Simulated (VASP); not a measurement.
# In3B under several levels and settings, part 4 of 4

How do the results for In3B move with the method? The cell is invented: it takes the structure of a Materials Project entry for In3Ga (space group 225 there), with some of its atoms replaced by other elements, volume scaled by an estimate. It may not be a known or stable phase. Left out of this account: 1 further run (self-consistent run: it ended without a result to show).

VASP 6.6.1, plane waves and PAW; the level of theory is named at each step.

Still holding for the runs below: The k-mesh is coarse for a metal.

So far, pressure (GPa): step 2 (relaxation of the start cell) 0.00602; step 3 (second relaxation) 0.0239; step 4 (reference run) 0.0187; step 5 (self-consistent run (PBE, cell strained, through ASE)) 0.103.

### 8. A single point (LDA, through ASE)

This step: LDA; plane waves and PAW (In_d, B); invented cell (VASP 6.6.1).

A single point gives energy, forces and stress at these settings. LDA, the lowest rung, knows the local density alone.

File run.py:

```python
import numpy as np
from ase.calculators.vasp import Vasp
from ase import Atoms
from ase.dft.bandgap import bandgap

atoms = Atoms(['In', 'In', 'In', 'B'],
              cell=[[0.0, 3.5569531, 3.5569531], [3.5569531, 0.0, 3.5569531], [3.5569531, 3.5569531, 0.0]],
              scaled_positions=[[0.25, 0.25, 0.25], [0.75, 0.75, 0.75], [0.5, 0.5, 0.5], [0.0, 0.0, 0.0]],
              pbc=True)

calc = Vasp(
    xc='lda',
    pp='LDA',
    prec='Accurate',
    encut=420,
    ediff=1e-06,
    nelm=100,
    ismear=-5,
    sigma=0.05,
    lreal=False,
    algo='Normal',
    lorbit=11,
    lwave=False,
    lcharg=False,
    kpar=2,
    isif=2,
    pp_version='64',
    setups={'In': '_d', 'B': ''},
    kpts=(6, 6, 6),
    gamma=True,
    txt='vasp.out',
)
atoms.calc = calc

print("energy (eV):", round(atoms.get_potential_energy(), 6))
print("Fermi level (eV):", round(calc.get_fermi_level(), 4))
print("forces (eV/A):")
print(np.round(atoms.get_forces(), 4))
print("stress (GPa, Voigt, tension positive):", np.round(atoms.get_stress() * 160.21766, 3))
gap, p1, p2 = bandgap(calc, direct=False)
print("gap on the mesh (eV):", round(gap, 4))
```

The projector-augmented-wave data sets are In_d and B (LDA family, release 64).

Started as:

```bash
> export ASE_VASP_COMMAND="mpirun -np 2 vasp_std"
> python run.py
```

What it wrote:

```text
energy (eV): -13.350948
Fermi level (eV): 6.587
forces (eV/A):
[[ 0.  0.  0.]
 [-0. -0.  0.]
 [-0.  0. -0.]
 [-0. -0.  0.]]
stress (GPa, Voigt, tension positive): [ 4.389  4.389  4.389  0.    -0.    -0.   ]
gap on the mesh (eV): 0.0
```

It took 13 s on 2 MPI ranks of Intel Xeon Platinum 8259CL at 2.50GHz (Skylake/Cascade Lake), shared host; peak memory 0.34 GiB; 23 s of CPU time.

ASE turned this into the INCAR:

```
ENCUT = 420.000000
SIGMA = 0.050000
EDIFF = 1.00e-06
ALGO = Normal
PREC = Accurate
ISIF = 2
ISMEAR = -5
KPAR = 2
LORBIT = 11
NELM = 100
LCHARG = .FALSE.
LWAVE = .FALSE.
LREAL = .FALSE.
```

ASE turned this into the KPOINTS:

```
KPOINTS created by Atomic Simulation Environment
0
Gamma
6 6 6
0 0 0
```

vasp.out:

```text
[banner, memory and clock lines left out]
running    2 mpi-ranks, on    1 nodes
 distrk:  each k-point on    1 cores,    2 groups
 distr:  one band on    1 cores,    1 groups

 POSCAR found type information on POSCAR InB
 POSCAR found :  2 types and       4 ions
 LDA part: xc-table for (Slater(with rela. corr.)+CA(PZ))
 , standard interpolation
 POSCAR, INCAR and KPOINTS ok, starting setup
 FFT: planning ... GRIDC
 FFT: planning ... GRID_SOFT
 FFT: planning ... GRID
 WAVECAR not read
 entering main loop
       N       E                     dE             d eps       ncg     rms          rms(c)
DAV:   1     0.339409621582E+03    0.33941E+03   -0.18737E+04   800   0.200E+03
DAV:   2     0.158259361809E+02   -0.32358E+03   -0.32116E+03   800   0.438E+02
DAV:   3    -0.126926146274E+02   -0.28519E+02   -0.28326E+02  1005   0.162E+02
DAV:   4    -0.135675398190E+02   -0.87493E+00   -0.87817E+00   982   0.317E+01
DAV:   5    -0.135954484883E+02   -0.27909E-01   -0.27959E-01  1200   0.474E+00    0.490E+00
DAV:   6    -0.133837944061E+02    0.21165E+00   -0.15625E+00  1111   0.931E+00    0.270E+00
DAV:   7    -0.133599600330E+02    0.23834E-01   -0.11605E-01   990   0.379E+00    0.113E+00
DAV:   8    -0.133515013884E+02    0.84586E-02   -0.20855E-02   942   0.146E+00    0.249E-01
DAV:   9    -0.133511312727E+02    0.37012E-03   -0.30601E-03  1255   0.473E-01    0.979E-02
DAV:  10    -0.133510662632E+02    0.65010E-04   -0.32250E-04   952   0.250E-01    0.581E-02
DAV:  11    -0.133509423515E+02    0.12391E-03   -0.71726E-05   998   0.365E-02    0.301E-02
DAV:  12    -0.133509476242E+02   -0.52727E-05   -0.39480E-06   774   0.216E-02    0.667E-03
DAV:  13    -0.133509480848E+02   -0.46057E-06   -0.50132E-07   429   0.118E-02
   1 F= -.13350948E+02 E0= -.13350948E+02  d E =0.000000E+00
|                                                                             |
|           W    W    AA    RRRRR   N    N  II  N    N   GGGG   !!!           |
|           W    W   A  A   R    R  NN   N  II  NN   N  G    G  !!!           |
|           W    W  A    A  R    R  N N  N  II  N N  N  G       !!!           |
|           W WW W  AAAAAA  RRRRR   N  N N  II  N  N N  G  GGG   !            |
|           WW  WW  A    A  R   R   N   NN  II  N   NN  G    G                |
|           W    W  A    A  R    R  N    N  II  N    N   GGGG   !!!           |
|                                                                             |
|     Tetrahedron method does not include variations of the Fermi             |
|     occupations, so forces and stress will be inaccurate. We suggest        |
|     using a different smearing scheme ISMEAR = 1 or 2 for metals in         |
|     relaxations.                                                            |
|                                                                             |
```

OUTCAR, selected parts (step 8):

```text
   NELECT =      42.0000    total number of electrons

 E-fermi :   6.5870

 k-point     1 :       0.0000    0.0000    0.0000
  band No.  band energies     occupation
    ...
     17       3.4185      2.00000
     18       5.1400      2.00000
     19       6.4226      2.00000
     20       6.4226      2.00000
     21       6.4226      2.00000
     22       7.1046     -0.23837
     23       7.1046      0.00000
     24       7.1046      0.00000
     25       8.0017      0.00000

  Total       -2.4656674     -2.4656674     -2.4656674      0.0000000      0.0000000      0.0000000
  in kB      -43.8915249    -43.8915249    -43.8915249      0.0000000      0.0000000      0.0000000
  external PRESSURE =     -43.8915249 kB  Pullay stress =       0.0000000 kB

 POSITION                                       TOTAL-FORCE (eV/Angst)
 -----------------------------------------------------------------------------------
      1.77848      1.77848      1.77848         0.000000      0.000000      0.000000
      5.33543      5.33543      5.33543        -0.000000     -0.000000      0.000000
      3.55695      3.55695      3.55695        -0.000000      0.000000     -0.000000
      0.00000      0.00000      0.00000        -0.000000     -0.000000      0.000000
 -----------------------------------------------------------------------------------
    total drift:                                0.000000      0.000000      0.000000

  FREE ENERGIE OF THE ION-ELECTRON SYSTEM (eV)
  ---------------------------------------------------
  free  energy   TOTEN  =       -13.3509480848 eV

  energy  without entropy=      -13.3509480848  energy(sigma->0) =      -13.35094808

[... 6 parts as in an earlier step ...]

[... 11 further parts left out ...]
```

At this level the cell is under a tension of 4.4 GPa, so at these settings it is away from equilibrium. With tetrahedra the forces and stress of a metal are not exact derivatives of the energy.

Numbers from this step:

| Property | Result |
| --- | --- |
| irreducible k-points | 16 |
| symmetry operations | 48 |
| free energy (TOTEN) | -13.35 eV |
| Fermi energy | 6.587 eV |
| pressure | -4.389 GPa |

The pressure is -4.39 GPa and the largest force 0.000 eV/Å, so the cell is not at a minimum at these settings.

### 9. Results

| Item | Value |
| --- | --- |
| relaxed volume (PBE, 6×6×6 mesh) | 22.50 Å³/atom |
| relaxed conventional cell a, b, c (PBE, 6×6×6 mesh) | 7.114, 7.114, 7.114 Å |
| space group after relaxing, within 0.02 Å (held by the run) (PBE, 6×6×6 mesh) | Fm-3m (No. 225) |
| pressure (PBE, 6×6×6 mesh) | 0.0187 GPa |
| pressure (PBE, 6×6×5 mesh, cell strained) | 0.103 GPa (xx, yy, zz: 0.87, 0.98, -1.54) |
| pressure (LDA, 6×6×6 mesh) | -4.39 GPa |

**Reading.** Total energies from different functionals or data sets have different zeros and can't be compared. Relaxation of the start cell: The cell grew by 5.3 % in volume. Spin-orbit coupling is left out, and with elements this heavy it would split and shift bands near the Fermi level. The k-sampling is coarse for a metal, so the Fermi level, pressures and the shape of the cell carry errors. No search among competing phases was made. All values are for a static lattice at zero temperature.

[Lines on the potential files, build, host, timing and source positions are cut from VASP's logs without a mark.]

[Logs are printed without paths, hosts, clocks, repeated set-up lines and the standing remarks that a program may print on its own settings, such as how far it seeks lower states.]

[Hosts, paths, dates, database ids (printed as entryN), source tags and the programs' standing remarks are cut or masked in the printed files.]

[A measured line is paired with the nearest computed mode of its activity, which favours agreement.]

[In band tables of VASP the shares of atoms and orbitals are scaled to a sum of 1 inside the atoms' spheres.]
